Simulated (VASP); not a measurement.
# Fe3Au (P6_3/mmc) in VASP: further runs

One crystal, Fe3Au, is run at these levels: r2SCAN+U, PBE+ULG+U; tasks: band structure, density of states.

Program: VASP 6.6.1. These are calculated values, not measurements. Logs are shortened: lines on timing, memory, paths and dates and some standing lists are left out, and cuts for length are marked.

**1. Starting point**

Symmetry: P6_3/mmc, No. 194, hexagonal system. Conventional cell: a = 5.396 Å, b = 5.396 Å, c = 4.298 Å, α = 90.00°, β = 90.00°, γ = 120.00°. Au (site symmetry -6m2) has 12 Fe at 2.70 to 2.72 Å as nearest neighbours. Fe (site symmetry mm2) has 8 Fe at 2.51 to 2.88 Å and 4 Au at 2.70 to 2.72 Å as nearest neighbours.

The cell comes from a database or a generator and needn't be the stable form of this composition.

**2. Band structure, r2SCAN+U, collinear spin, ferromagnetic start**

Input file INCAR:

```
SYSTEM = Fe3Au
ALGO = Normal
EDIFF = 1E-6
ENCUT = 520
ISIF = 2
ISMEAR = 0
ISPIN = 2
LASPH = .TRUE.
LCHARG = .FALSE.
LDAU = .TRUE.
LDAUJ = 0 0
LDAUL = 2 2
LDAUPRINT = 1
LDAUTYPE = 2
LDAUU = 2 8
LMAXMIX = 4
LMIXTAU = .TRUE.
LORBIT = 11
LREAL = .FALSE.
LWAVE = .FALSE.
MAGMOM = 0 0 3 3 3 3 3 3
METAGGA = R2SCAN
NELM = 100
PREC = Accurate
SIGMA = 0.05
```

Input file KPOINTS:

```
k-points
0
G
  5 5 5
  0 0 0
```

Input file POSCAR:

```
Fe3Au
1.0
    5.3959864527      0.0000000000      0.0000000000
   -2.6979932264      4.6730613465      0.0000000000
    0.0000000000      0.0000000000      4.2980060000
Au Fe
2 6
Direct
    0.3333333333      0.6666666667      0.7500000000
    0.6666666667      0.3333333333      0.2500000000
    0.1552480050      0.3104960100      0.2500000000
    0.1552480050      0.8447519950      0.2500000000
    0.6895039900      0.8447519950      0.2500000000
    0.8447519950      0.6895039900      0.7500000000
    0.8447519950      0.1552480050      0.7500000000
    0.3104960100      0.1552480050      0.7500000000
```

Input file KPOINTS_OPT:

```
path GMKGALHA,LM,KH
15
line-mode
reciprocal
 0.0000000000  0.0000000000  0.0000000000  G
 0.5000000000  0.0000000000  0.0000000000  M

 0.5000000000  0.0000000000  0.0000000000  M
 0.3333333333  0.3333333333  0.0000000000  K

 0.3333333333  0.3333333333  0.0000000000  K
 0.0000000000  0.0000000000  0.0000000000  G

 0.0000000000  0.0000000000  0.0000000000  G
 0.0000000000  0.0000000000  0.5000000000  A

 0.0000000000  0.0000000000  0.5000000000  A
 0.5000000000  0.0000000000  0.5000000000  L

 0.5000000000  0.0000000000  0.5000000000  L
 0.3333333333  0.3333333333  0.5000000000  H

 0.3333333333  0.3333333333  0.5000000000  H
 0.0000000000  0.0000000000  0.5000000000  A

 0.5000000000  0.0000000000  0.5000000000  L
 0.5000000000  0.0000000000  0.0000000000  M

 0.3333333333  0.3333333333  0.0000000000  K
 0.3333333333  0.3333333333  0.5000000000  H
```

Potentials or basis: VASP PAW PBE potentials, release 54 (Au, Fe).

The run is started by

```
cat potpaw_PBE.54/Au/POTCAR potpaw_PBE.54/Fe/POTCAR > POTCAR
mpirun -np 1 vasp_std > vasp.out
```

OUTCAR:

```text
SYSTEM = Fe3Au
   EDIFF = 1E-6
   ENCUT = 520
   ISIF = 2
   ISMEAR = 0
   ISPIN = 2
   LASPH = .TRUE.
   LORBIT = 11
   LREAL = .FALSE.
   METAGGA = R2SCAN
   NELM = 100
   PREC = Accurate

 ion  position               nearest neighbor table
   1  0.333  0.667  0.750-   6 2.70   8 2.70   7 2.70   7 2.70   6 2.70   8 2.70   4 2.72   4 2.72
                             5 2.72   5 2.72   3 2.72   3 2.72
   2  0.667  0.333  0.250-   3 2.70   5 2.70   4 2.70   4 2.70   3 2.70   5 2.70   7 2.72   7 2.72
                             8 2.72   8 2.72   6 2.72   6 2.72
   3  0.155  0.310  0.250-   5 2.51   4 2.51   7 2.59   7 2.59   8 2.59   8 2.59   2 2.70   2 2.70
                             1 2.72   1 2.72   5 2.88   4 2.88
   4  0.155  0.845  0.250-   5 2.51   3 2.51   6 2.59   6 2.59   8 2.59   8 2.59   2 2.70   2 2.70
                             1 2.72   1 2.72   5 2.88   3 2.88
   5  0.690  0.845  0.250-   3 2.51   4 2.51   7 2.59   7 2.59   6 2.59   6 2.59   2 2.70   2 2.70
                             1 2.72   1 2.72   3 2.88   4 2.88
   6  0.845  0.690  0.750-   8 2.51   7 2.51   4 2.59   4 2.59   5 2.59   5 2.59   1 2.70   1 2.70
                             2 2.72   2 2.72   8 2.88   7 2.88
   7  0.845  0.155  0.750-   8 2.51   6 2.51   3 2.59   3 2.59   5 2.59   5 2.59   1 2.70   1 2.70
                             2 2.72   2 2.72   8 2.88   6 2.88
   8  0.310  0.155  0.750-   6 2.51   7 2.51   4 2.59   4 2.59   3 2.59   3 2.59   1 2.70   1 2.70
                             2 2.72   2 2.72   6 2.88   7 2.88

  LATTYP: Found a hexagonal cell.
 ALAT       =     5.3959864527
 C/A-ratio  =     0.7965190494

  Lattice vectors:

 A1 = (   5.3959864527,   0.0000000000,   0.0000000000)
 A2 = (  -2.6979932264,   4.6730613465,   0.0000000000)
 A3 = (   0.0000000000,   0.0000000000,   4.2980060000)

Analysis of symmetry for initial positions (statically):
=====================================================================
 Subroutine PRICEL returns:
 Original cell was already a primitive cell.

 Routine SETGRP: Setting up the symmetry group for a
 hexagonal supercell.

 Subroutine GETGRP returns: Found 24 space group operations
 (whereof 12 operations were pure point group operations)
 out of a pool of 24 trial point group operations.

The static configuration has the point symmetry D_3d.
 The point group associated with its full space group is D_6h.

Analysis of symmetry for dynamics (positions and initial velocities):
=====================================================================
 Subroutine PRICEL returns:
 Original cell was already a primitive cell.

 Routine SETGRP: Setting up the symmetry group for a
 hexagonal supercell.

 Subroutine GETGRP returns: Found 24 space group operations
 (whereof 12 operations were pure point group operations)
 out of a pool of 24 trial point group operations.
[... 435 lines left out ...]

 E-fermi :   8.0194     XC(G=0): -13.5671

 val. band max:        7.9851457097   @ k =   0.0000   0.0000   0.2000
 cond. band min:       8.0205611917   @ k =   0.2000   0.0000   0.4000
 fundamental gap:      0.0354154820
 Fermi energy:         8.0194181379

 spin component 1

 k-point     1 :       0.0000    0.0000    0.0000
  band No.  band energies     occupation
      1      -2.7304      1.00000
      2      -2.4829      1.00000
      3      -2.4828      1.00000
      4      -2.3597      1.00000
      5      -2.3005      1.00000
      6      -2.0349      1.00000
[... 739 lines left out ...]
     46       6.3113      1.00000
     47       9.0829      0.00000
 Fermi energy:         8.0194181379

 spin component 2

 k-point     1 :       0.0000    0.0000    0.0000
  band No.  band energies     occupation
      1      -2.6739      1.00000
      2      -0.2466      1.00000
      3       0.7208      1.00000
      4       0.7208      1.00000
      5       0.9855      1.00000
      6       0.9855      1.00000
[... 739 lines left out ...]
     46      12.9577      0.00000
     47      13.6503      0.00000
 [bands above 47 left out]

------------------------ aborting loop because EDIFF is reached ----------------------------------------

  FORCE on cell =-STRESS in cart. coord.  units (eV):
  Direction    XX          YY          ZZ          XY          YZ          ZX
  --------------------------------------------------------------------------------------
  -------------------------------------------------------------------------------------
  Total       14.7246272     14.7246272     22.4081714     -0.0000000      0.0000000      0.0000000
  in kB      217.6785014    217.6785014    331.2666003     -0.0000000      0.0000000      0.0000000
  external PRESSURE =     255.5412010 kB  Pullay stress =       0.0000000 kB

 VOLUME and BASIS-vectors are now :
 -----------------------------------------------------------------------------
  energy-cutoff  :      520.00
  volume of cell :      108.38
      direct lattice vectors                 reciprocal lattice vectors
     5.395986453  0.000000000  0.000000000     0.185322926  0.106996241  0.000000000
    -2.697993226  4.673061346  0.000000000     0.000000000  0.213992483  0.000000000
     0.000000000  0.000000000  4.298006000     0.000000000  0.000000000  0.232666032

 POSITION                                       TOTAL-FORCE (eV/Angst)
 -----------------------------------------------------------------------------------
     -0.00000      3.11537      3.22350         0.000000     -0.000000      0.000000
      2.69799      1.55769      1.07450         0.000000     -0.000000      0.000000
     -0.00000      1.45097      1.07450        -0.000000      1.420003      0.000000
     -1.44142      3.94758      1.07450         1.229758     -0.710001      0.000000
      1.44142      3.94758      1.07450        -1.229758     -0.710001      0.000000
      2.69799      3.22209      3.22350         0.000000     -1.420003     -0.000000
      4.13941      0.72548      3.22350        -1.229758      0.710001      0.000000
      1.25657      0.72548      3.22350         1.229758      0.710001     -0.000000
 -----------------------------------------------------------------------------------
    total drift:                                0.000000     -0.000000      0.000000

  FREE ENERGIE OF THE ION-ELECTRON SYSTEM (eV)
  ---------------------------------------------------
  free  energy   TOTEN  =      -162.6071656405 eV

  energy  without entropy=     -162.6036216591  energy(sigma->0) =     -162.60539365

 total charge

# of ion       s       p       d       tot
------------------------------------------
    1        0.736   0.611   8.708  10.055
    2        0.736   0.611   8.708  10.055
    3        0.453   0.520   6.131   7.105
    4        0.453   0.520   6.131   7.105
    5        0.453   0.520   6.131   7.105
    6        0.453   0.520   6.131   7.105
    7        0.453   0.520   6.131   7.105
    8        0.453   0.520   6.131   7.105
--------------------------------------------------
tot          4.194   4.343  54.202  62.739

 magnetization (x)

# of ion       s       p       d       tot
------------------------------------------
    1       -0.042  -0.143   0.103  -0.082
    2       -0.042  -0.143   0.103  -0.082
    3        0.023  -0.021   3.604   3.606
    4        0.023  -0.021   3.604   3.606
    5        0.023  -0.021   3.604   3.606
    6        0.023  -0.021   3.604   3.606
    7        0.023  -0.021   3.604   3.606
    8        0.023  -0.021   3.604   3.606
--------------------------------------------------
tot          0.053  -0.415  21.833  21.472
```

OSZICAR:

```text
N       E                     dE             d eps       ncg     rms          rms(c)
DAV:   1     0.564703173789E+03    0.56470E+03   -0.32041E+04  3060   0.176E+03
DAV:   2    -0.776624156146E+02   -0.64237E+03   -0.59566E+03  3066   0.397E+02
DAV:   3    -0.162563075888E+03   -0.84901E+02   -0.77716E+02  3369   0.171E+02
DAV:   4    -0.165902264120E+03   -0.33392E+01   -0.32931E+01  3497   0.373E+01
DAV:   5    -0.165945601963E+03   -0.43338E-01   -0.43297E-01  3438   0.354E+00    0.400E+01
DAV:   6    -0.154790838194E+03    0.11155E+02   -0.82527E+01  3170   0.116E+02    0.301E+01
DAV:   7    -0.155483780827E+03   -0.69294E+00   -0.10787E+01  3463   0.271E+01    0.189E+01
DAV:   8    -0.158100834985E+03   -0.26171E+01   -0.31882E+00  4389   0.159E+01    0.813E+00
DAV:   9    -0.160841445685E+03   -0.27406E+01   -0.37970E+00  5192   0.194E+01    0.524E+00
DAV:  10    -0.161981032177E+03   -0.11396E+01   -0.15977E+00  3957   0.968E+00    0.255E+00
[... 84 further cycles ...]
DAV:   9     0.239753673131E+04   -0.30489E-06     2032
       N       E                     dE             ncg
DAV:   1     0.128557672318E+05   -0.15265E+05     3060
DAV:   2     0.364311918366E+04   -0.92126E+04     3060
DAV:   3     0.244814708013E+04   -0.11950E+04     3585
DAV:   4     0.239738387189E+04   -0.50763E+02     3482
DAV:   5     0.239674727405E+04   -0.63660E+00     3565
DAV:   6     0.239672040490E+04   -0.26869E-01     3851
DAV:   7     0.239671998783E+04   -0.41707E-03     3711
DAV:   8     0.239671997436E+04   -0.13467E-04     3629
DAV:   9     0.239671997407E+04   -0.29671E-06     1937
```

Run time: 39 min. Hardware: 1 thread of Intel Xeon Platinum 8259CL at 2.50GHz (Skylake/Cascade Lake), shared host; peak memory 0.44 GiB.

Results:

- Free energy: -162.6072 eV
- Pressure: 25.6 GPa
- Largest force: 1.420 eV/Å
- Band gap along the path: none (metal or under the smearing width)
- Net moment: 20.82 μB per cell
- Site moments: Au -0.08; Fe +3.61 μB
- Valence electrons inside the program's atomic spheres: Au 10.05; Fe 7.11

Forces in eV/Å, atoms in the order of the input:
```
Au   0.000  0.000  0.000
Au   0.000  0.000  0.000
Fe   0.000  1.420  0.000
Fe   1.230 -0.710  0.000
Fe  -1.230 -0.710  0.000
Fe   0.000 -1.420  0.000
Fe  -1.230  0.710  0.000
Fe   1.230  0.710  0.000
```

Stress tensor (GPa, compression positive):
```
21.77  0.00  0.00
 0.00 21.77  0.00
 0.00  0.00 33.13
```

Levels at the corners of the path, in eV from the Fermi level:
Spin up:
```csv
point,band 43,band 44,band 45,band 46,band 47,band 48,band 49,band 50
Γ,-1.64,-1.63,-1.63,-1.20,0.05,0.05,3.45,6.29
M,-3.19,-2.56,1.54,1.79,2.80,3.18,3.87,4.69
M,-3.19,-2.56,1.54,1.79,2.80,3.18,3.87,4.69
K,-5.31,1.22,1.42,1.42,2.40,2.48,2.48,3.18
K,-5.31,1.22,1.42,1.42,2.40,2.48,2.48,3.18
Γ,-1.64,-1.63,-1.63,-1.20,0.05,0.05,3.45,6.28
Γ,-1.64,-1.63,-1.63,-1.20,0.05,0.05,3.45,6.29
A,-0.70,-0.70,-0.70,-0.70,-0.65,-0.65,1.64,1.64
A,-0.70,-0.70,-0.70,-0.70,-0.65,-0.65,1.64,1.64
L,-4.22,-4.22,-0.68,-0.68,-0.66,-0.66,5.77,5.77
L,-4.22,-4.22,-0.68,-0.68,-0.66,-0.66,5.77,5.77
H,-4.01,-4.01,-3.45,-3.45,2.69,2.69,3.85,3.85
H,-4.01,-4.01,-3.45,-3.45,2.69,2.69,3.85,3.85
A,-0.70,-0.70,-0.70,-0.70,-0.65,-0.65,1.64,1.64
L,-4.22,-4.22,-0.68,-0.68,-0.66,-0.66,5.77,5.77
M,-3.19,-2.56,1.54,1.79,2.80,3.18,3.87,4.69
K,-5.31,1.22,1.42,1.42,2.40,2.48,2.48,3.18
H,-4.01,-4.01,-3.45,-3.45,2.69,2.69,3.85,3.85
```
Spin down:
| point | band 22 | band 23 | band 24 | band 25 | band 26 | band 27 | band 28 | band 29 |
| --- | --- | --- | --- | --- | --- | --- | --- | --- |
| Γ | -1.41 | -0.40 | -0.08 | -0.08 | 2.43 | 2.43 | 2.49 | 2.53 |
| M | -0.63 | -0.32 | -0.19 | 0.54 | 1.29 | 1.32 | 1.98 | 2.22 |
| M | -0.63 | -0.32 | -0.19 | 0.54 | 1.29 | 1.32 | 1.98 | 2.22 |
| K | -0.25 | -0.25 | 0.09 | 0.09 | 0.38 | 1.49 | 1.49 | 2.34 |
| K | -0.25 | -0.25 | 0.09 | 0.09 | 0.38 | 1.49 | 1.49 | 2.34 |
| Γ | -1.41 | -0.40 | -0.08 | -0.08 | 2.43 | 2.43 | 2.49 | 2.53 |
| Γ | -1.41 | -0.40 | -0.08 | -0.08 | 2.43 | 2.43 | 2.49 | 2.53 |
| A | -1.20 | -0.68 | -0.68 | -0.68 | -0.68 | 1.24 | 1.24 | 1.24 |
| A | -1.20 | -0.68 | -0.68 | -0.68 | -0.68 | 1.24 | 1.24 | 1.24 |
| L | -2.67 | -1.56 | -1.56 | -0.53 | -0.53 | 1.62 | 1.62 | 2.11 |
| L | -2.67 | -1.56 | -1.56 | -0.53 | -0.53 | 1.62 | 1.62 | 2.11 |
| H | -3.61 | -1.02 | -1.02 | -0.36 | -0.36 | 1.35 | 1.35 | 2.52 |
| H | -3.61 | -1.02 | -1.02 | -0.36 | -0.36 | 1.35 | 1.35 | 2.52 |
| A | -1.20 | -0.68 | -0.68 | -0.68 | -0.68 | 1.24 | 1.24 | 1.24 |
| L | -2.67 | -1.56 | -1.56 | -0.53 | -0.53 | 1.62 | 1.62 | 2.11 |
| M | -0.63 | -0.32 | -0.19 | 0.54 | 1.29 | 1.32 | 1.98 | 2.22 |
| K | -0.25 | -0.25 | 0.09 | 0.09 | 0.38 | 1.49 | 1.49 | 2.34 |
| H | -3.61 | -1.02 | -1.02 | -0.36 | -0.36 | 1.35 | 1.35 | 2.52 |

Eigenvalues of the final occupation matrices:
| site | spin | trace | eigenvalues |
| --- | --- | --- | --- |
| site 1 d | 1 | 4.43 | 0.88 0.88 0.88 0.89 0.89 |
| site 1 d | 2 | 4.33 | 0.86 0.86 0.86 0.87 0.87 |
| site 2 d | 1 | 4.43 | 0.88 0.88 0.88 0.89 0.89 |
| site 2 d | 2 | 4.33 | 0.86 0.86 0.86 0.87 0.87 |
| site 3 d | 1 | 4.88 | 0.97 0.98 0.98 0.98 0.98 |
| site 3 d | 2 | 1.27 | 0.03 0.04 0.08 0.19 0.93 |
| site 4 d | 1 | 4.88 | 0.97 0.98 0.98 0.98 0.98 |
| site 4 d | 2 | 1.27 | 0.03 0.04 0.08 0.19 0.93 |
| site 5 d | 1 | 4.88 | 0.97 0.98 0.98 0.98 0.98 |
| site 5 d | 2 | 1.27 | 0.03 0.04 0.08 0.19 0.93 |
| site 6 d | 1 | 4.88 | 0.97 0.98 0.98 0.98 0.98 |
| site 6 d | 2 | 1.27 | 0.03 0.04 0.08 0.19 0.93 |

Caveat: the PAW data sets were made with another functional, which shifts forces and pressure a little; spin-orbit coupling is left out, which moves the levels of the heavy elements; the U is typed as a test and isn't derived for this compound.

(Part 1 of 2 ends here.)
